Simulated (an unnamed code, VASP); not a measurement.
# Cross-check of SrLiH3 between VASP and the unnamed code

Aim: how closely do two programs agree when they are given the same cell, functional and k mesh? The cell is taken from a series of runs on this material, whose earlier steps may have relaxed, scaled, displaced or heated it; both programs get it as it stands.

Program: the unnamed code. Level of theory: plane waves, with VASP 6.6.1 beside it; PBEsol. Results are calculated unless marked as measured.

## Step 1: The starting structure

It takes space group P4/mbm (No. 127, tetragonal). Conventional cell: a = 6.252 Å, b = 6.252 Å, c = 4.434 Å, α = 90.00°, β = 90.00°, γ = 90.00°. Nearest to Li lie 4 H at 2.56 Å. Sr has 6 H at 2.22 to 2.40 Å nearest. H has 2 Sr at 2.22 Å nearest. Nearest to H lie 2 Sr at 2.40 Å. Farther neighbours are not listed.

## Step 2: unnamed code: zone-centre phonons, PBEsol

The unnamed code runs on its default PAW (the set named soft_2) files.

Second derivatives magnify differences that forces hide, and they need a tight electronic threshold.

The input, input.yaml:

```yaml
crystal:
  lattice:
    - [6.2520537932, 0.0, 0.0]
    - [0.0, 6.2520537932, 0.0]
    - [0.0, 0.0, 4.4344759261]
  atoms:
    - { symbol: Li, position: [0.5, 0.0, 0.0] }
    - { symbol: Li, position: [0.0, 0.5, 0.0] }
    - { symbol: Sr, position: [0.0, 0.0, 0.5] }
    - { symbol: Sr, position: [0.5, 0.5, 0.5] }
    - { symbol: H, position: [0.0, 0.0, 0.0] }
    - { symbol: H, position: [0.5, 0.5, 0.0] }
    - { symbol: H, position: [0.3553922829, 0.1446077171, 0.5] }
    - { symbol: H, position: [0.6446077171, 0.8553922829, 0.5] }
    - { symbol: H, position: [0.1446077171, 0.6446077171, 0.5] }
    - { symbol: H, position: [0.8553922829, 0.3553922829, 0.5] }
kpoints:
  mp_grid: { grid: [4, 4, 6] }
hamiltonian:
  xc: pbesol
scf:
  occupations: { method: fixed }
output:
  eigenvalues: true
phonons:
  method: dfpt
  dielectric: true
  rigid_motions: translations
```

Command:

```
> dft run input.yaml --threads 4 --pin off --max-ram 7168MiB --backend cpu --events-out ev --progress --plain --runs-dir out
```

Numbers of over 12 decimals in the logs are rounded to 6 here.

The log of the run:

```text
Engine: dft, x86_64-unknown-linux-gnu
Pseudopotentials: kind: paw
Pseudopotential: Li, paw, valence charge 3, recommended cutoff 420 eV (normal), Li.paw
Pseudopotential: Sr, paw, valence charge 10, recommended cutoff 420 eV (normal), Sr.paw
Pseudopotential: H, paw, valence charge 1, recommended cutoff 420 eV (normal), H.paw
Functional definition: PBEsol
  exchange = pbesol_x
  correlation = pbesol_c
Crystal: 10 atoms, lattice volume = 173.336 Å³
Basis set: ecut = 420 eV, 3435 PW (Γ), exchange–correlation on 96×96×60 points (8 copies of the dense FFT grid, shifted against one another)
Bands: 26, of which v1, the nominal top of the filled ones, is band 16 counted from 1 (15 counted from 0)
Symmetry: 16 space group operations
k-points: 52 of 96 (irreducible under 1 space group operation, time reversal used)
Non-local potential: Li, projectors of the file, l = 0: 3, l = 1: 2, l = 2: 1
Non-local potential: Sr, projectors of the file, l = 0: 3, l = 1: 2, l = 2: 2
Non-local potential: H, projectors of the file, l = 0: 2, l = 1: 1
PAW form: soft (Blöchl's): semilocal exchange-correlation on the pseudo side does not see the compensation charge
PAW frozen core: Sr, regenerated for the run's functional, and the local potential with it (the file was generated under x = pbe(κ = 0.804, μ = 0.219515), c = pbe(β = 0.066725))
PAW one-centre angular grid: Li, 110 points (default); XC on 64 Gauss nodes
PAW one-centre angular grid: Sr, 110 points (default); XC on 64 Gauss nodes
PAW one-centre angular grid: H, 110 points (default); XC on 64 Gauss nodes
Initial density: superposition of atomic densities (neutral atoms: chi_scale 0, normalization atom), corrected by the library's trained network
Initial wavefunctions: pseudopotential atomic-orbital guess
Functional: x = pbesol(κ = 0.804, μ = 0.123457), c = pbesol(β = 0.046)
SCF iter   1: F=—  HF=-7485.614854 eV  |F-HF|=—  |Δ(HF+E_count)|=         —  Δρ=5.35e-3  dr2=3.96e-2  ethr=1.77e-3  ⟨swp⟩=5.3  Hψ=6054  notcnv=0  defer=282
preconditioner: auto → Resta (q_TF=auto, 2.059 Å⁻¹)  ε∞=3.5  [insulator: Δε(μ)=1.056 eV  Ē_g=6.190 eV  n_scr=30 (ndim 8)  ℏωp=9.8 eV  f_vac=0.000  ε∞_Penn≈3.5]
SCF iter   2: F=—  HF=-7485.604807 eV  |F-HF|=—  |Δ(HF+E_count)|=   1.00e-2  Δρ=2.19e-3  dr2=7.22e-3  ethr=1.24e-4  ⟨swp⟩=2.4  Hψ=2156  notcnv=0  defer=401
SCF iter   3: F=—  HF=-7485.602801 eV  |F-HF|=—  |Δ(HF+E_count)|=   2.01e-3  Δρ=2.01e-4  dr2=9.42e-5  ethr=2.26e-5  ⟨swp⟩=2.0  Hψ=1549  notcnv=0  defer=414
SCF iter   4: F=—  HF=-7485.602839 eV  |F-HF|=—  |Δ(HF+E_count)|=   3.77e-5  Δρ=5.01e-5  dr2=4.19e-6  ethr=2.94e-7  ⟨swp⟩=2.4  Hψ=1639  notcnv=0  defer=404
SCF iter   5: F=—  HF=-7485.602836 eV  |F-HF|=—  |Δ(HF+E_count)|=   2.28e-6  Δρ=1.81e-5  dr2=3.54e-7  ethr=1.31e-8  ⟨swp⟩=2.2  Hψ=1634  notcnv=0  defer=272
SCF iter   6: F=—  HF=-7485.602837 eV  |F-HF|=—  |Δ(HF+E_count)|=   1.00e-6  Δρ=2.06e-6  dr2=5.94e-9  ethr=1.11e-9  ⟨swp⟩=2.4  Hψ=1611  notcnv=0  defer=258
SCF iter   7: F=—  HF=-7485.602837 eV  |F-HF|=—  |Δ(HF+E_count)|=   5.13e-9  Δρ=4.49e-7  dr2=4.46e-10  ethr=1.86e-11  ⟨swp⟩=2.1  Hψ=1943  notcnv=0  defer=258
SCF iter   8: F=-7485.602837 eV  HF=-7485.602837 eV  |F-HF|=3.64e-12  |Δ(HF+E_count)|=  2.49e-10  Δρ=1.71e-7  dr2=4.58e-11  ethr=1.00e-12  ⟨swp⟩=18.0  Hψ=11599  notcnv=0
SCF 1 converged in 8 iterations: F = -7485.602837 eV  dr2 = 4.58e-11
  greatest PAW one-centre occupation: 0.999 electrons in one spin orbital (limit 2), on the Li atom at site 1 (counted from 0), in its partial waves of l = 0
DFPT response loops at Γ: preconditioner auto → Resta (q_TF=auto, 2.059 Å⁻¹)  ε∞=7.3 (no band partly filled); β = 1.00, the filter's whole step (`scf.mixing.beta` (0.50) is not read by the response loops at its default; to damp them type it under 1.00, their step now; it binds the ground state too); Broyden in place of MSR1
── the response to a field inside a basis, on 4×4×6 k-points: an SCF that follows is theirs, and a resumed run solves both again ──
Bands: 17, of which v1, the nominal top of the filled ones, is band 16 counted from 1 (15 counted from 0)
k-points: 9 of 96
Initial density: handed on by an earlier stage of this run
Initial wavefunctions: pseudopotential atomic-orbital guess (no wavefunctions were taken with the density)
Eigensolver: Dense (9 Hₖ)
SCF iter   1: F=—  HF=-7485.599016 eV  |F-HF|=—  |Δ(HF+E_count)|=         —  Δρ=1.60e-4  dr2=1.36e-5  ethr=1.00e-1
preconditioner: auto → Resta (q_TF=auto, 2.059 Å⁻¹)  ε∞=7.3  [insulator: Δε(μ)=1.480 eV  Ē_g=3.889 eV  n_scr=30 (ndim 8)  ℏωp=9.8 eV  f_vac=0.000  ε∞_Penn≈7.3]
SCF iter   2: F=—  HF=-7485.599022 eV  |F-HF|=—  |Δ(HF+E_count)|=   5.64e-6  Δρ=8.13e-5  dr2=3.47e-6  ethr=4.25e-8
SCF iter   3: F=—  HF=-7485.599025 eV  |F-HF|=—  |Δ(HF+E_count)|=   3.29e-6  Δρ=8.91e-6  dr2=1.72e-7  ethr=1.08e-8
SCF iter   4: F=-7485.599025 eV  HF=-7485.599025 eV  |F-HF|=3.61e-10  |Δ(HF+E_count)|=   8.41e-8  Δρ=1.29e-6  dr2=7.25e-9  ethr=5.37e-10
SCF 1 converged in 4 iterations: F = -7485.599025 eV  dr2 = 7.25e-9
DFPT response loops at Γ: preconditioner auto → Resta (q_TF=auto, 2.059 Å⁻¹)  ε∞=6.4 (no band partly filled); β = 1.00, the filter's whole step (`scf.mixing.beta` (0.50) is not read by the response loops at its default; to damp them type it under 1.00, their step now; it binds the ground state too); Broyden in place of MSR1
SCF converged after 8 iterations
Free energy (F): -7485.602837 eV
Harris-Foulkes:  -7485.602837 eV  (|F-HF|=3.64e-12)
Internal energy: -7485.602837 eV  (E = F + TS)
E sigma→0 (E₀):  -7485.602837 eV
Fermi energy:    1.745286 eV
--- Per-component energies (eV) ---
  E_band       = -470.247820
  E_kinetic    = 611.051639
  E_local      = -1947.067745  (includes V_loc(G=0)·N_el)
  E_nonlocal   = 348.902644
  E_hartree    = 521.770813
  E_xc         = -415.241269
  E_vxc        = -416.447126  (∫ρ·V_xc dr)
  E_paw        = -5330.781911  (= ΣΔE_a)
  E_vpaw       = -110.222527  (= ΣTr[D̂ρ^β])
  E_aug_tail   = -0.006494  (compensation charges beyond the density's cutoff)
  E_ewald      = -1274.499211
  E_core_change = 0.268695  (= ΣΔE_core)
  E_smearing   = -0.000000  (= −TS)
  E_closure    = 0.000000  (closes the sum)
  Σ components = -7485.602837   (vs F -7485.602837, Δ=0.00e0)
--- Band table (eV; the first three rows and the last of 52) ---
  k-point 0: bands = [... 12 lower, -0.4790, -0.0768, 1.1794, 1.1794, 4.1646, 5.5471, 5.5471, 6.6086, ... 6 higher]
  k-point 1: bands = [... 12 lower, -0.1237, 0.0328, 1.2816, 1.2816, 4.2772, 4.9126, 4.9126, 5.8067, ... 6 higher]
  k-point 2: bands = [... 12 lower, 0.2155, 0.7192, 1.5485, 1.5485, 3.9395, 3.9395, 4.5522, 5.3124, ... 6 higher]
  k-point 51: bands = [... 12 lower, 0.4037, 0.4037, 0.7570, 0.7570, 2.8688, 2.8688, 5.9955, 5.9955, ... 6 higher]
--- Phonons (Γ-DFPT): 8 representative perturbations + reference, on 52 of 96 k-points (Σ response iterations 25) ---
  k mesh reduced under 1 symmetry operation, with k and −k counted as one. Each operation leaves every solved perturbation unchanged. A smaller set is not considered because the run solves the response to a homogeneous field
  ASR residual: 2.258e-4 → 0.000e0 eV/Å²; symmetrization residual: 6.515e-7 eV/Å²
  ASR residual per site (eV/Å²): 7.78e-5 7.78e-5 2.26e-4 2.26e-4 5.61e-6 5.61e-6 2.56e-5 2.56e-5 2.56e-5 2.56e-5
  Γ frequencies (cm⁻¹): -502.72 -502.72 -474.70 -469.93 -469.93 -451.48 -418.06 -418.06 0.00 0.00 0.00 44.11 44.11 72.63 181.54 190.22 190.22 275.77 275.77 295.84 417.29 417.29 759.95 835.86 1012.53 1032.56 1032.56 1101.84 1460.14 1461.39
  ε∞ (high-frequency dielectric tensor):
        3.841094     0.000000     0.000000
        0.000000     3.841094    -0.000000
        0.000000    -0.000000     4.012590
  softest optical mode at Γ: -502.72 cm⁻¹; the repairs (sum rule, projections) moved no ω² at Γ by more than (3.54 cm⁻¹)²
  Born effective charges Z* (e; rows j = field, columns β = displacement):
    site 0:
         1.18049   -0.02954   -0.00000
        -0.02954    1.18049   -0.00000
        -0.00000   -0.00000    1.53448
    site 1:
         1.18049    0.02954   -0.00000
         0.02954    1.18049   -0.00000
        -0.00000   -0.00000    1.53448
    site 2:
         1.92680    0.00711   -0.00000
        -0.00711    1.92680    0.00000
        -0.00000    0.00000    1.53141
    site 3:
         1.92680   -0.00711    0.00000
         0.00711    1.92680    0.00000
         0.00000    0.00000    1.53141
    site 4:
        -1.08515   -0.01850    0.00000
         0.01850   -1.08515   -0.00000
         0.00000   -0.00000   -0.93408
    site 5:
        -1.08515    0.01850    0.00000
        -0.01850   -1.08515   -0.00000
         0.00000   -0.00000   -0.93408
    site 6:
        -1.01107   -0.02396    0.00000
        -0.02396   -1.01107   -0.00000
         0.00000   -0.00000   -1.06590
    site 7:
[...]
site 8:
[...]
site 9:
[...]
Z* charge neutrality: 2.680e-3 e pre-enforcement
  solved inside a basis spanned on kpoints, on 4×4×6 k-points, its susceptibility summed on 6×6×10: ε∞ is read to err by 1.6e-2, Z* by 1.5e-2 e (field_mesh: kpoints solves on kpoints); Z* is corrected for what the basis lacks
  optical modes at Γ without the LO–TO term, one row a degenerate level:
      ω (cm⁻¹)  modes    IR ((D/Å)²/amu)
[...]
optical modes at Γ + LO–TO along q̂ = [1.0000, 0.0000, 0.0000]:
      ω (cm⁻¹)  modes    IR ((D/Å)²/amu)
[...]
optical modes at Γ + LO–TO along q̂ = [0.0000, 1.0000, 0.0000]:
      ω (cm⁻¹)  modes    IR ((D/Å)²/amu)
[...]
optical modes at Γ + LO–TO along q̂ = [0.0000, 0.0000, 1.0000]:
      ω (cm⁻¹)  modes    IR ((D/Å)²/amu)
[...]
487.05      1            84.9695
        759.95      1             0.0000
        835.86      1             0.0000
       1012.53      1             0.0000
       1032.56      2            79.9660
       1101.84      1             0.0000
       1460.14      1             0.0000
       1508.07      1            52.9040
```

Elapsed: 88 s, on 4 threads of AMD EPYC 9R45 (Zen 5), overloaded host.

The column dr2 measures how far the density is from self-consistency, as an energy; F and HF (Harris–Foulkes) agree once it is small.

(Part 1 of 3 ends here.)

[Lines on the potential files, build, host, timing and source positions are cut from VASP's logs without a mark.]

[Logs are printed without paths, hosts, clocks, repeated set-up lines and the standing remarks that a program may print on its own settings, such as how far it seeks lower states.]

[Hosts, paths, dates, database ids (printed as entryN), source tags and the programs' standing remarks are cut or masked in the printed files.]

[VASP runs that did not converge can be left out without a line of their own.]
